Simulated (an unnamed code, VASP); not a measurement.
**TaC in two plane-wave programs**

Wanted: the spread between two codes on one cell, functional and k mesh. The cell is taken from a series of runs on this material, whose earlier steps may have relaxed, scaled, displaced or heated it; both programs get it as it stands.

Calculated with the unnamed code; plane waves, with VASP 6.6.1 beside it; LDA.

## (1) The structure

It takes space group Immm (No. 71, orthorhombic). The conventional cell has a = 3.085 Å, b = 3.215 Å, c = 4.403 Å, α = 90.00°, β = 90.00°, γ = 90.00°. C has 6 Ta at 2.20 to 2.23 Å nearest. Ta has 6 C at 2.20 to 2.23 Å nearest. Farther neighbours are not listed.

## (2) VASP: zone-centre phonons, LDA

Second derivatives magnify differences that forces hide, and they need a tight electronic threshold.

Lines of VASP's logs that name or quote its potential files are left out.

INCAR reads:

```
SYSTEM = TaC
PREC = Accurate
ENCUT = 600
EDIFF = 1E-08
NELM = 120
ISMEAR = 1
SIGMA = 0.2
LREAL = .FALSE.
ALGO = Normal
GGA = CA
NBANDS = 13
LASPH = .TRUE.
LORBIT = 11
LWAVE = .FALSE.
LCHARG = .FALSE.
ISIF = 2
IBRION = 8
GGA_COMPAT = .FALSE.
KPAR = 2
```

POSCAR reads:

```
TaC
1.0
    0.0457705596      2.2273203533      2.2012990297
    2.2273203533      0.0457705596      2.2012990297
    2.2730909129      2.2730909129      0.0000000000
C Ta
1 1
Direct
    0.5000000000      0.5000000000      0.5000000000
    0.0000000000      0.0000000000      0.0000000000
```

KPOINTS reads:

```
Automatic mesh
0
Gamma
16 16 16
0 0 0
```

PAW data sets: C and Ta_pv (LDA family, release 64).

Run with:

```sh
$ mpirun -np 2 vasp_std
```

Numbers of over 12 decimals in the logs are rounded to 6 here.

The program printed:

```text
[banner, memory and clock lines left out]
running    2 mpi-ranks, on    1 nodes
 distrk:  each k-point on    1 cores,    2 groups
 distr:  one band on    1 cores,    1 groups

 POSCAR found type information on POSCAR C Ta
 POSCAR found :  2 types and       2 ions
 LDA part: xc-table for (Slater(with rela. corr.)+CA(PZ))
 , standard interpolation
 POSCAR, INCAR and KPOINTS ok, starting setup
 FFT: planning ... GRIDC
 FFT: planning ... GRID_SOFT
 FFT: planning ... GRID
 WAVECAR not read
 entering main loop
       N       E                     dE             d eps       ncg     rms          rms(c)
DAV:   1     0.862220254055E+02    0.86222E+02   -0.86646E+03 16146   0.126E+03
DAV:   2    -0.247099466549E+02   -0.11093E+03   -0.10604E+03 19364   0.317E+02
DAV:   3    -0.277368068462E+02   -0.30269E+01   -0.29887E+01 20037   0.466E+01
DAV:   4    -0.277608928447E+02   -0.24086E-01   -0.24067E-01 17757   0.441E+00
DAV:   5    -0.277610601053E+02   -0.16726E-03   -0.16725E-03 19982   0.341E-01    0.249E+01
DAV:   6    -0.243531737505E+02    0.34079E+01   -0.93975E+00 18870   0.271E+01    0.914E+00
DAV:   7    -0.243032873608E+02    0.49886E-01   -0.46682E-01 18681   0.532E+00    0.594E+00
DAV:   8    -0.242706205245E+02    0.32667E-01   -0.11423E-01 19296   0.242E+00    0.104E+00
DAV:   9    -0.242652785212E+02    0.53420E-02   -0.14158E-02 18876   0.733E-01    0.117E-01
DAV:  10    -0.242652449318E+02    0.33589E-04   -0.74619E-04 19789   0.328E-01    0.458E-02
DAV:  11    -0.242651889169E+02    0.56015E-04   -0.11128E-04 19419   0.908E-02    0.751E-03
DAV:  12    -0.242651897086E+02   -0.79170E-06   -0.94740E-06 18881   0.271E-02    0.435E-03
DAV:  13    -0.242651896696E+02    0.39036E-07   -0.43352E-08 20405   0.207E-03    0.316E-03
DAV:  14    -0.242651896202E+02    0.49396E-07   -0.12419E-07 19166   0.241E-03    0.315E-04
DAV:  15    -0.242651896212E+02   -0.95770E-09   -0.40562E-09  9468   0.538E-04
   1 F= -.24265190E+02 E0= -.24265705E+02  d E =0.154479E-02
 Linear response reoptimize wavefunctions to high precision
DAV:   1    -0.242651896211E+02    0.18645E-10   -0.26646E-10 10868   0.147E-04
 Linear response DOF=           4
 Linear response progress:
  Degree of freedom:   1/  4
       N       E                     dE             d eps       ncg     rms          rms(c)
RMM:   1    -0.123927238960E+00   -0.12393E+00    0.27032E-02 63397   0.215E+00
RMM:   2    -0.119171093027E+00    0.47561E-02   -0.33851E-03 49444   0.403E-01    0.156E-01
RMM:   3    -0.119444012405E+00   -0.27292E-03   -0.90226E-04 43853   0.186E-01    0.726E-02
RMM:   4    -0.120298706335E+00   -0.85469E-03   -0.47653E-04 46231   0.130E-01    0.162E-02
RMM:   5    -0.120323418357E+00   -0.24712E-04   -0.18924E-05 51447   0.334E-02    0.333E-03
RMM:   6    -0.120332679906E+00   -0.92615E-05   -0.14429E-06 51979   0.762E-03    0.122E-03
RMM:   7    -0.120323660561E+00    0.90193E-05   -0.17257E-07 53502   0.234E-03    0.231E-04
RMM:   8    -0.120325881023E+00   -0.22205E-05   -0.22677E-08 54692   0.794E-04    0.116E-04
RMM:   9    -0.120324623527E+00    0.12575E-05    0.14704E-09 52974   0.307E-04    0.151E-05
RMM:  10    -0.120324593227E+00    0.30300E-07   -0.21774E-09 60052   0.986E-05    0.813E-06
RMM:  11    -0.120324667625E+00   -0.74398E-07   -0.62468E-09 56155   0.339E-05    0.164E-06
RMM:  12    -0.120324687909E+00   -0.20284E-07    0.29620E-11 56764   0.132E-05    0.968E-07
RMM:  13    -0.120324679822E+00    0.80873E-08   -0.33838E-09 46840   0.622E-06    0.345E-07
 first order change of Fermi-energy   0.24833E-04
 force on displaced ion       1 direction 1 : -12.164   0.304   0.000
 Linear response progress:
  Degree of freedom:   2/  4
       N       E                     dE             d eps       ncg     rms          rms(c)
RMM:   1    -0.124750266960E+00   -0.12475E+00    0.28271E-02 35378   0.220E+00
RMM:   2    -0.119913484903E+00    0.48368E-02   -0.35909E-03 27889   0.413E-01    0.160E-01
RMM:   3    -0.120181094025E+00   -0.26761E-03   -0.96233E-04 24684   0.193E-01    0.745E-02
RMM:   4    -0.121053075525E+00   -0.87198E-03   -0.49202E-04 25906   0.132E-01    0.168E-02
RMM:   5    -0.121086944695E+00   -0.33869E-04   -0.20593E-05 28802   0.348E-02    0.350E-03
RMM:   6    -0.121098337764E+00   -0.11393E-04   -0.16031E-06 29185   0.801E-03    0.134E-03
RMM:   7    -0.121089201518E+00    0.91362E-05   -0.18802E-07 29507   0.243E-03    0.237E-04
RMM:   8    -0.121091647012E+00   -0.24455E-05   -0.37444E-08 30379   0.816E-04    0.118E-04
RMM:   9    -0.121090458225E+00    0.11888E-05   -0.17519E-08 29498   0.298E-04    0.151E-05
RMM:  10    -0.121090369678E+00    0.88547E-07   -0.17254E-09 33279   0.951E-05    0.759E-06
RMM:  11    -0.121090411336E+00   -0.41658E-07   -0.95931E-09 31558   0.295E-05    0.195E-06
RMM:  12    -0.121090437588E+00   -0.26252E-07   -0.30183E-11 30722   0.121E-05    0.807E-07
RMM:  13    -0.121090437296E+00    0.29210E-09   -0.26657E-09 23434   0.522E-06    0.281E-07
 first order change of Fermi-energy  -0.81657E-05
 force on displaced ion       1 direction 3 :  -0.000  -0.000 -14.308
 Linear response progress:
  Degree of freedom:   3/  4
       N       E                     dE             d eps       ncg     rms          rms(c)
RMM:   1    -0.140464826540E+00   -0.14046E+00    0.10813E+01 29207   0.260E+01
RMM:   2    -0.169642896126E+00   -0.29178E-01   -0.29659E-02 45734   0.161E+00    0.117E-01
RMM:   3    -0.168671824598E+00    0.97107E-03   -0.13734E-03 53143   0.252E-01    0.567E-02
RMM:   4    -0.167981676439E+00    0.69015E-03   -0.23041E-04 57628   0.109E-01    0.209E-02
RMM:   5    -0.167769881634E+00    0.21179E-03   -0.24999E-05 57982   0.278E-02    0.381E-03
RMM:   6    -0.167766099750E+00    0.37819E-05   -0.40338E-06 57379   0.937E-03    0.105E-03
RMM:   7    -0.167762989365E+00    0.31104E-05   -0.31951E-06 59938   0.323E-03    0.402E-04
RMM:   8    -0.167764372821E+00   -0.13835E-05   -0.94678E-07 59412   0.141E-03    0.117E-04
RMM:   9    -0.167765450233E+00   -0.10774E-05   -0.30526E-07 57820   0.654E-04    0.494E-05
RMM:  10    -0.167766029379E+00   -0.57915E-06   -0.21180E-07 57069   0.360E-04    0.163E-05
RMM:  11    -0.167766209399E+00   -0.18002E-06   -0.73586E-08 60024   0.197E-04    0.482E-06
RMM:  12    -0.167766221366E+00   -0.11967E-07   -0.56766E-08 61137   0.107E-04    0.218E-06
RMM:  13    -0.167766189819E+00    0.31547E-07   -0.17423E-08 56914   0.647E-05    0.540E-06
RMM:  14    -0.167766231676E+00   -0.41857E-07   -0.12216E-08 52163   0.420E-05    0.338E-06
RMM:  15    -0.167766253584E+00   -0.21908E-07   -0.44660E-09 54982   0.273E-05    0.240E-06
RMM:  16    -0.167766256689E+00   -0.31048E-08   -0.33650E-09 40519   0.169E-05    0.252E-06
 first order change of Fermi-energy  -0.71638E-04
 force on displaced ion       2 direction 1 : -12.166   0.304   0.000
 Linear response progress:
  Degree of freedom:   4/  4
       N       E                     dE             d eps       ncg     rms          rms(c)
RMM:   1    -0.139164768492E+00   -0.13916E+00    0.10955E+01 16667   0.261E+01
RMM:   2    -0.168532149200E+00   -0.29367E-01   -0.29326E-02 25709   0.161E+00    0.125E-01
RMM:   3    -0.167499736283E+00    0.10324E-02   -0.14171E-03 29722   0.258E-01    0.608E-02
RMM:   4    -0.166778426261E+00    0.72131E-03   -0.24354E-04 31805   0.114E-01    0.216E-02
RMM:   5    -0.166574270985E+00    0.20416E-03   -0.25708E-05 32126   0.287E-02    0.447E-03
RMM:   6    -0.166562308362E+00    0.11963E-04   -0.63351E-06 31924   0.957E-03    0.108E-03
RMM:   7    -0.166557796016E+00    0.45123E-05   -0.37395E-06 33229   0.324E-03    0.392E-04
RMM:   8    -0.166559328857E+00   -0.15328E-05   -0.20787E-07 33175   0.141E-03    0.114E-04
RMM:   9    -0.166560382278E+00   -0.10534E-05    0.28998E-07 31980   0.663E-04    0.536E-05
RMM:  10    -0.166560922120E+00   -0.53984E-06    0.95154E-08 32000   0.366E-04    0.247E-05
RMM:  11    -0.166561233263E+00   -0.31114E-06    0.54808E-08 32334   0.207E-04    0.522E-06
RMM:  12    -0.166561238832E+00   -0.55689E-08    0.39410E-08 33388   0.112E-04    0.227E-06
 first order change of Fermi-energy   0.24999E-03
 force on displaced ion       2 direction 3 :  -0.000  -0.000 -14.311
 Linear response finished
```

OUTCAR, selected parts (step 2):

```text
ion  position               nearest neighbor table
   1  0.500  0.500  0.500-   2 2.20   2 2.20   2 2.23   2 2.23   2 2.23   2 2.23
   2  0.000  0.000  0.000-   1 2.20   1 2.20   1 2.23   1 2.23   1 2.23   1 2.23

  LATTYP: Found a body centered orthorhombic cell.
 ALAT       =     3.0851773052
 B/A-ratio  =     1.0419615080
 C/A-ratio  =     1.4270162211

 Subroutine GETGRP returns: Found  8 space group operations
 (whereof  8 operations were pure point group operations)

The static configuration has the point symmetry D_2h.

 Found    621 irreducible k-points:

   k-points           NKPTS =    621   k-points in BZ     NKDIM =    621   number of bands    NBANDS=     13

   dimension x,y,z NGX =    28 NGY =   28 NGZ =   28
   dimension x,y,z NGXF=    56 NGYF=   56 NGZF=   56

   ENCUT  =  600.0 eV  44.10 Ry    6.64 a.u.   6.26  6.26  6.42*2*pi/ulx,y,z

   NELECT =      15.0000    total number of electrons

 k-points in reciprocal lattice and weights: Automatic mesh
   0.00000000  0.00000000  0.00000000       0.000
   0.06250000  0.00000000  0.00000000       0.001
   0.12500000  0.00000000  0.00000000       0.001
   0.18750000  0.00000000  0.00000000       0.001
   0.25000000  0.00000000  0.00000000       0.001
   0.31250000  0.00000000  0.00000000       0.001
   0.37500000  0.00000000  0.00000000       0.001
   0.43750000  0.00000000  0.00000000       0.001
   0.50000000  0.00000000  0.00000000       0.000
[...]
0.25000000  0.25000000  0.50000000       0.000
  -0.25000000  0.25000000  0.50000000       0.000

 average (electrostatic) potential at core
       1 -50.7760       2 -35.4601

  Total       -0.8443155     -0.8443155      0.2295815     -1.0623902      0.0000000      0.0000000
  in kB      -61.9618504    -61.9618504     16.8483171    -77.9657122      0.0000000      0.0000000
  external PRESSURE =     -35.6917946 kB  Pullay stress =       0.0000000 kB

  energy-cutoff  :      600.00
  volume of cell :       21.83
      direct lattice vectors                 reciprocal lattice vectors
     0.045770560  2.227320353  2.201299030    -0.229194860  0.229194860  0.227138609
     2.227320353  0.045770560  2.201299030     0.229194860 -0.229194860  0.227138609
     2.273090913  2.273090913  0.000000000     0.219964805  0.219964805 -0.227138609

 POSITION                                       TOTAL-FORCE (eV/Angst)
 -----------------------------------------------------------------------------------
      2.27309      2.27309      2.20130        -0.000000     -0.000000      0.000000
      0.00000      0.00000      0.00000         0.000000      0.000000      0.000000
 -----------------------------------------------------------------------------------
    total drift:                                0.000000      0.000000      0.000000

 Eigenvectors and eigenvalues of the dynamical matrix
 ----------------------------------------------------

   1 f  =   17.620082 THz   110.710240 2PiTHz  587.742669 cm-1    72.870771 meV
             X         Y         Z           dx          dy          dz
      2.273091  2.273091  2.201299     0.000000    0.000000    0.968371
      0.000000  0.000000  0.000000    -0.000000   -0.000000   -0.249515

   2 f  =   16.448440 THz   103.348597 2PiTHz  548.660901 cm-1    68.025251 meV
             X         Y         Z           dx          dy          dz
      2.273091  2.273091  2.201299    -0.684744    0.684744    0.000000
      0.000000  0.000000  0.000000     0.176424   -0.176424    0.000000

   3 f  =   16.041872 THz   100.794052 2PiTHz  535.099239 cm-1    66.343820 meV
             X         Y         Z           dx          dy          dz
      2.273091  2.273091  2.201299     0.684741    0.684741   -0.000000
      0.000000  0.000000  0.000000    -0.176437   -0.176437    0.000000

   4 f/i=    0.000160 THz     0.001006 2PiTHz    0.005340 cm-1     0.000662 meV
             X         Y         Z           dx          dy          dz
      2.273091  2.273091  2.201299     0.176424   -0.176424   -0.000000
      0.000000  0.000000  0.000000     0.684744   -0.684744   -0.000000

   5 f/i=    0.000419 THz     0.002631 2PiTHz    0.013965 cm-1     0.001731 meV
             X         Y         Z           dx          dy          dz
      2.273091  2.273091  2.201299     0.000000    0.000000    0.249515
      0.000000  0.000000  0.000000     0.000000    0.000000    0.968371

   6 f/i=    0.000442 THz     0.002780 2PiTHz    0.014759 cm-1     0.001830 meV
             X         Y         Z           dx          dy          dz
      2.273091  2.273091  2.201299     0.176437    0.176437   -0.000000
      0.000000  0.000000  0.000000     0.684741    0.684741   -0.000000

 ELASTIC MODULI CONTR FROM IONIC RELAXATION (kBar)
 Direction    XX          YY          ZZ          XY          YZ          ZX
 --------------------------------------------------------------------------------
 XX           0.0000      0.0000      0.0000      0.0000      0.0000      0.0000
 YY           0.0000      0.0000      0.0000      0.0000      0.0000      0.0000
 ZZ           0.0000      0.0000      0.0000      0.0000      0.0000      0.0000
 XY           0.0000      0.0000      0.0000      0.0000      0.0000      0.0000
 YZ           0.0000      0.0000      0.0000      0.0000      0.0000      0.0000
 ZX           0.0000      0.0000      0.0000      0.0000      0.0000      0.0000
 --------------------------------------------------------------------------------
```

(Continued in part 2 of 2.)

[Lines on the potential files, build, host, timing and source positions are cut from VASP's logs without a mark.]

[Logs are printed without paths, hosts, clocks, repeated set-up lines and the standing remarks that a program may print on its own settings, such as how far it seeks lower states.]

[Hosts, paths, dates, database ids (printed as entryN), source tags and the programs' standing remarks are cut or masked in the printed files.]

[VASP runs that did not converge can be left out without a line of their own.]
